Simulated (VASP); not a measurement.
# Li (Im-3m) in VASP: settings compared, part 2 of 2

VASP 6.6.1. The steps go on from the part before.

## 3. Single point, PBE

This run uses another cell than the first one, of 21.61 Å³/atom, 0.980 times its volume.

INCAR

```
SYSTEM = Li
PREC     = Accurate       ! precision mode
ENCUT    = 520            ! plane-wave cutoff, eV
EDIFF    = 1E-7           ! SCF threshold, eV
ISMEAR   = -1             ! smearing method
SIGMA    = 0.05           ! smearing width, eV
LREAL    = .False.        ! projectors in reciprocal space
LASPH    = .True.         ! aspherical terms in the spheres
NELM     = 100            ! most SCF steps
ALGO     = Normal         ! electronic algorithm
ISIF     = 2              ! what is computed and relaxed
LWAVE    = .False.        ! write WAVECAR
LCHARG   = .False.        ! write CHGCAR
GGA      = PE             ! functional
NBANDS   = 8              ! bands
```

KPOINTS

```
Automatic mesh
0
Gamma
  11 11 11
  0 0 0
```

POSCAR

```
Li
1.0
   -1.7546500000      1.7546500000      1.7546500000
    1.7546500000     -1.7546500000      1.7546500000
    1.7546500000      1.7546500000     -1.7546500000
Li
1
Direct
    0.0000000000      0.0000000000      0.0000000000
```

Potentials or basis: VASP PAW PBE potentials, release 64 (Li_sv).

Started as:

```sh
> cat potpaw_PBE.64/Li_sv/POTCAR > POTCAR
> mpirun -np 1 vasp_std > vasp.out
```

OUTCAR:

```text
SYSTEM = Li
   PREC = Accurate
   ENCUT = 520
   EDIFF = 1E-7
   ISMEAR = -1
   LREAL = .False.
   LASPH = .True.
   NELM = 100
   ISIF = 2
   GGA = PE

 ion  position               nearest neighbor table
   1  0.000  0.000  0.000-

  LATTYP: Found a body centered cubic cell.
 ALAT       =     3.5093000000

  Lattice vectors:

 A1 = (  -1.7546500000,   1.7546500000,   1.7546500000)
 A2 = (   1.7546500000,  -1.7546500000,   1.7546500000)
 A3 = (   1.7546500000,   1.7546500000,  -1.7546500000)

Analysis of symmetry for initial positions (statically):
=====================================================================
 Subroutine PRICEL returns:
 Original cell was already a primitive cell.

 Routine SETGRP: Setting up the symmetry group for a
 body centered cubic supercell.

 Subroutine GETGRP returns: Found 48 space group operations
 (whereof 48 operations were pure point group operations)
 out of a pool of 48 trial point group operations.

The static configuration has the point symmetry O_h .

Analysis of symmetry for dynamics (positions and initial velocities):
=====================================================================
 Subroutine PRICEL returns:
 Original cell was already a primitive cell.

 Routine SETGRP: Setting up the symmetry group for a
 body centered cubic supercell.

 Subroutine GETGRP returns: Found 48 space group operations
 (whereof 48 operations were pure point group operations)
 out of a pool of 48 trial point group operations.

The dynamic configuration has the point symmetry O_h .

 Subroutine INISYM returns: Found 48 space group operations
 (whereof 48 operations are pure point group operations),
 and found     1 'primitive' translations

----------------------------------------------------------------------------------------

                                     Primitive cell

  volume of cell :      21.6088

  direct lattice vectors                    reciprocal lattice vectors
    -1.754650000  1.754650000  1.754650000     0.000000000  0.284957114  0.284957114
     1.754650000 -1.754650000  1.754650000     0.284957114  0.000000000  0.284957114
     1.754650000  1.754650000 -1.754650000     0.284957114  0.284957114  0.000000000

  length of vectors
     3.039142950  3.039142950  3.039142950     0.402990215  0.402990215  0.402990215

  position of ions in fractional coordinates (direct lattice)
     0.000000000  0.000000000  0.000000000

  ion indices of the primitive-cell ions
   primitive index   ion index
                 1           1

----------------------------------------------------------------------------------------

 KPOINTS: Automatic mesh

Automatic generation of k-mesh.
 Grid dimensions read from file:
 generate k-points for:   11   11   11

 Generating k-lattice:

  Cartesian coordinates                     Fractional coordinates (reciprocal lattice)
     0.000000000  0.025905192  0.025905192     0.090909091  0.000000000  0.000000000
     0.025905192  0.000000000  0.025905192     0.000000000  0.090909091  0.000000000
     0.025905192  0.025905192  0.000000000     0.000000000  0.000000000  0.090909091

  Length of vectors
     0.036635474  0.036635474  0.036635474

  Shift w.r.t. Gamma in fractional coordinates (k-lattice)
     0.000000000  0.000000000  0.000000000

 Subroutine IBZKPT returns following result:
 ===========================================

 Found     56 irreducible k-points:

 Following reciprocal coordinates:
            Coordinates               Weight
  0.000000  0.000000  0.000000      1.000000
  0.090909  0.000000  0.000000     12.000000
  0.181818  0.000000  0.000000     12.000000
  0.272727  0.000000  0.000000     12.000000
  0.363636  0.000000  0.000000     12.000000
  0.454545  0.000000  0.000000     12.000000
[... 16 lines left out ...]
  0.272727  0.181818  0.090909     48.000000
  0.363636  0.181818  0.090909     24.000000
 [... further k-points ...]
   k-points           NKPTS =     56   k-points in BZ     NKDIM =     56   number of bands    NBANDS=      8
   number of dos      NEDOS =    301   number of ions     NIONS =      1
   total plane-waves  NPLWV =  13824
   dimension x,y,z NGX =    24 NGY =   24 NGZ =   24
   dimension x,y,z NGXF=    48 NGYF=   48 NGZF=   48
   ions per type =               1
   NGX,Y,Z   is equivalent  to a cutoff of  13.13, 13.13, 13.13 a.u.
   NGXF,Y,Z  is equivalent  to a cutoff of  26.26, 26.26, 26.26 a.u.
 SYSTEM =  Li
   PREC   = accura    normal or accurate (medium, high low for compatibility)
   ISTART =      0    job   : 0-new  1-cont  2-samecut
   ICHARG =      2    charge: 1-file 2-atom 10-const
   ISPIN  =      1    spin polarized calculation?
   LNONCOLLINEAR =      F non collinear calculations
   LSORBIT =      F    spin-orbit coupling
   LASPH  =      T    aspherical Exc in radial PAW
   ENCUT  =  520.0 eV  38.22 Ry    6.18 a.u.   5.65  5.65  5.65*2*pi/ulx,y,z
   NELM   =    100;   NELMIN=  2; NELMDL= -5     # of ELM steps
   EDIFF  = 0.1E-06   stopping-criterion for ELM
   LREAL  =      F    real-space projection
   EDIFFG = 0.1E-05   stopping-criterion for IOM
   NSW    =      0    number of steps for IOM
   IBRION =     -1    ionic relax: 0-MD 1-quasi-New 2-CG
   NFREE  =      0    steps in history (QN), initial steepest desc. (CG)
   ISIF   =      2    stress and relaxation
   ISYM   =      2    0-nonsym 1-usesym 2-fastsym
   POTIM  = 0.5000    time-step for ionic-motion
   TEBEG  =    0.0;   TEEND  =   0.0 temperature during run
   PSTRESS=    0.0 pullay stress
   NELECT =       3.0000    total number of electrons
   NUPDOWN=      -1.0000    fix difference up-down
   EMIN   =  10.00;   EMAX   =-10.00  energy-range for DOS
   EFERMI =   0.00;   METHOD = LEGACY
   ISMEAR =    -1;   SIGMA  =   0.05  broadening in eV -4-tet -1-fermi 0-gaus
   EFERMI_NEDOS =   21; number of points for ismear=-14 and -15
   IALGO  =     38    algorithm
   IMIX   =      4    mixing-type and parameters
     AMIX     =   0.40;   BMIX     =  1.00
     AMIX_MAG =   1.60;   BMIX_MAG =  1.00
  volume/ion in A,a.u.               =      21.61       145.82
  Fermi-wavevector in a.u.,A,eV,Ry     =   0.847692  1.601906  9.776898  0.718582
  Thomas-Fermi vector in A             =   1.963238
   LORBIT       =      0    0 simple, 1 ext, 2 COOP (PROOUT), +10 PAW based schemes
   GGA     = PE    functional components
   LHFCALC =     F    Hartree Fock is set to
   AEXX    =    0.0000 exact exchange contribution
   IVDW    =     0    specifies the selected vdW correction
   LEPSILON=     F    determine dielectric tensor
   LRPA    =     F    only Hartree local field effects (RPA)
 non-spin polarized calculation
  energy-cutoff  :      520.00
  volume of cell :       21.61
 maximum number of plane-waves:       603
   NGX = 11   NGY = 11   NGZ = 11

 number of electron       2.9999991 magnetization

 Free energy of the ion-electron system (eV)
  ---------------------------------------------------
  ext. energy  EPLUGINS =         0.00000000
  ---------------------------------------------------
  free energy    TOTEN  =        -1.90651229 eV

  energy without entropy =       -1.90279854  energy(sigma->0) =       -1.90465542

 E-fermi :   0.4698     XC(G=0):  -6.8905

 val. band max:        0.4293267023   @ k =  -0.3636   0.4545   0.0909
 cond. band min:       0.4717080207   @ k =   0.4545   0.0000   0.0000
 fundamental gap:      0.0423813184
 Fermi energy:         0.4697528494

 k-point     1 :       0.0000    0.0000    0.0000
  band No.  band energies     occupation
      1     -46.1884      2.00000
      2      -3.0245      2.00000
      3      14.4010      0.00000
      4      14.4010      0.00000
      5      14.4011      0.00000
      6      19.0437      0.00000
      7      19.0437      0.00000
      8      19.0437      0.00000

 k-point     2 :       0.0909    0.0000    0.0000
  band No.  band energies     occupation
      1     -46.1871      2.00000
      2      -2.8716      2.00000
      3      13.3885      0.00000
      4      13.7221      0.00000
      5      14.1476      0.00000
      6      17.3847      0.00000
      7      17.5711      0.00000
      8      19.0568      0.00000
[... 221 lines left out ...]
 k-point    23 :       0.2727    0.1818    0.0909
  band No.  band energies     occupation
      1     -46.1734      2.00000
      2       0.7456      0.00801
      3       4.8051      0.00000
      4       7.1330      0.00000
      5       9.4158      0.00000
      6      19.0533      0.00000
      7      19.6150      0.00000
      8      22.5812      0.00000

 k-point    24 :       0.3636    0.1818    0.0909
  band No.  band energies     occupation
      1     -46.1725      2.00000
      2       1.6553      0.00000
      3       3.5771      0.00000
      4       6.9155      0.00000
      5       9.2888      0.00000
      6      19.1040      0.00000
      7      20.0109      0.00000
      8      23.2688      0.00000

 [... further k-points ...]
[... 5 lines left out ...]
  --------------------------------------------------------------------------------------
  -------------------------------------------------------------------------------------
  Total       -0.1181997     -0.1181997     -0.1181997     -0.0000000      0.0000000     -0.0000000
  in kB       -8.7638619     -8.7638619     -8.7638619     -0.0000000      0.0000000     -0.0000000
  external PRESSURE =      -8.7638619 kB  Pullay stress =       0.0000000 kB

 VOLUME and BASIS-vectors are now :
 -----------------------------------------------------------------------------
  energy-cutoff  :      520.00
  volume of cell :       21.61
      direct lattice vectors                 reciprocal lattice vectors
    -1.754650000  1.754650000  1.754650000     0.000000000  0.284957114  0.284957114
     1.754650000 -1.754650000  1.754650000     0.284957114  0.000000000  0.284957114
     1.754650000  1.754650000 -1.754650000     0.284957114  0.284957114  0.000000000

 POSITION                                       TOTAL-FORCE (eV/Angst)
 -----------------------------------------------------------------------------------
      0.00000      0.00000      0.00000        -0.000000      0.000000      0.000000
 -----------------------------------------------------------------------------------
    total drift:                               -0.000000      0.000000      0.000000

  FREE ENERGIE OF THE ION-ELECTRON SYSTEM (eV)
  ---------------------------------------------------
  free  energy   TOTEN  =        -1.9065122904 eV

  energy  without entropy=       -1.9027985414  energy(sigma->0) =       -1.90465542
```

It took 4.9 s on 1 thread of Intel Xeon Platinum 8259CL at 2.50GHz (Skylake/Cascade Lake), shared host; peak memory 0.13 GiB.

Results:

- Free energy: -1.9065 eV
- Band gap on the k mesh: none (metal or under the smearing width)

Caveat: the cutoff is under 1.25 times the usual one of these potentials, so pressure, stress and relaxed cells hold a basis-set (Pulay) error.

## 4. Single point, PBE (volume scaled by 0.94)

INCAR

```
SYSTEM = Li
ALGO = Fast
EDIFF = 1E-6
ENCUT = 520
GGA = PE
ISIF = 2
ISMEAR = -1
LASPH = .True.
LCHARG = .False.
LREAL = .False.
LWAVE = .False.
NBANDS = 8
NELM = 80
PREC = Accurate
SIGMA = 0.05
```

KPOINTS

```
k-points
0
Gamma
  11 11 11
  0 0 0
```

POSCAR

```
Li
1.0
   -1.7188307657      1.7188307657      1.7188307657
    1.7188307657     -1.7188307657      1.7188307657
    1.7188307657      1.7188307657     -1.7188307657
Li
1
Direct
    0.0000000000      0.0000000000      0.0000000000
```

Started as:

```sh
> cat potpaw_PBE.64/Li_sv/POTCAR > POTCAR
> mpirun -np 1 vasp_std > vasp.out
```

It took 7.6 s on 1 thread of Intel Xeon Platinum 8259CL at 2.50GHz (Skylake/Cascade Lake), shared host; peak memory 0.13 GiB.

It converged, with:

| Item | Value |
| --- | --- |
| Free energy | -1.9098 eV |
| Band gap on the k mesh | none (metal or under the smearing width) |

Levels at points of the mesh, in eV from the Fermi level:
```tsv
k point	band 1	band 2	band 3	band 4	band 5	band 6	band 7
(0.00, 0.00, 0.00)	-46.55	-3.58	14.57	14.57	14.57	19.33	19.33
```

Caveat: the cutoff is under 1.25 times the usual one of these potentials, so pressure, stress and relaxed cells hold a basis-set (Pulay) error.

## 5. Single point, PBE (volume scaled by 0.98)

Changes to INCAR since step 4:

```diff
@@ -12,3 +12,3 @@
 NBANDS = 8
-NELM = 80
+NELM = 60
 PREC = Accurate
```

KPOINTS is that of step 4.

POSCAR

```
Li
1.0
   -1.7428734707      1.7428734707      1.7428734707
    1.7428734707     -1.7428734707      1.7428734707
    1.7428734707      1.7428734707     -1.7428734707
Li
1
Direct
    0.0000000000      0.0000000000      0.0000000000
```

Started as:

```sh
> cat potpaw_PBE.64/Li_sv/POTCAR > POTCAR
> mpirun -np 1 vasp_std > vasp.out
```

It took 7.8 s on 1 thread of Intel Xeon Platinum 8259CL at 2.50GHz (Skylake/Cascade Lake), shared host; peak memory 0.12 GiB.

Results (log left out):

```
Free energy            : -1.9083 eV
Band gap on the k mesh : none (metal or under the smearing width)
```

Levels at points of the mesh, in eV from the Fermi level:
```
           k point  band 1  band 2  band 3  band 4  band 5  band 6
(0.00, 0.00, 0.00)  -46.62   -3.52   14.14   14.14   14.14   18.82
```

Caveat: the cutoff is under 1.25 times the usual one of these potentials, so pressure, stress and relaxed cells hold a basis-set (Pulay) error.

## 6. Single point, PBE (volume scaled by 1.02)

INCAR

```
SYSTEM = Li
PREC = Accurate ; ENCUT = 520
EDIFF = 1E-7 ; ISMEAR = -1
SIGMA = 0.05 ; LREAL = .FALSE.
LASPH = .TRUE. ; NELM = 80
ALGO = Normal ; ISIF = 2
LWAVE = .FALSE. ; LCHARG = .FALSE.
GGA = PE ; NBANDS = 8
```

KPOINTS

```
regular mesh
0
G
  11 11 11
  0 0 0
```

POSCAR

```
Li
1.0
   -1.7662705373      1.7662705373      1.7662705373
    1.7662705373     -1.7662705373      1.7662705373
    1.7662705373      1.7662705373     -1.7662705373
Li
1
Direct
    0.0000000000      0.0000000000      0.0000000000
```

Potentials or basis: VASP PAW PBE potentials, release 64 (Li_sv).

Started as:

```sh
> cat potpaw_PBE.64/Li_sv/POTCAR > POTCAR
> mpirun -np 1 vasp_std > vasp.out
```

Run time: 6.7 s. Hardware: 1 thread of Intel Xeon Platinum 8259CL at 2.50GHz (Skylake/Cascade Lake), shared host; peak memory 0.13 GiB.

Results (log left out):

```
Free energy            : -1.9041 eV
Band gap on the k mesh : none (metal or under the smearing width)
```

Levels at points of the mesh, in eV from the Fermi level:
```
           k point  band 1  band 2  band 3  band 4  band 5
(0.00, 0.00, 0.00)  -46.69   -3.47   13.73   13.73   13.73
```

Caveat: the cutoff is under 1.25 times the usual one of these potentials, so pressure, stress and relaxed cells hold a basis-set (Pulay) error.

## 7. Overview

```tsv
level	cell	gap on the mesh (eV)
r2SCAN	Im-3m, 22.04 Å³/atom	none
PBE	Im-3m, 21.61 Å³/atom	none
PBE	volume scaled by 0.94	none
PBE	volume scaled by 0.98	none
PBE	volume scaled by 1.02	none
```

Alike in all rows: task single point; potentials or basis VASP PAW PBE potentials, release 64 (Li_sv); no spin polarisation; k mesh 11 × 11 × 11; cutoff (eV) 520; smearing fermi-dirac 0.05 eV.

Caveats: the cutoff is under 1.25 times the usual one of these potentials, so pressure, stress and relaxed cells hold a basis-set (Pulay) error; the PAW data sets were made with another functional, which shifts forces and pressure a little (some runs).

Absolute energies hang on the potentials; compare differences alone.
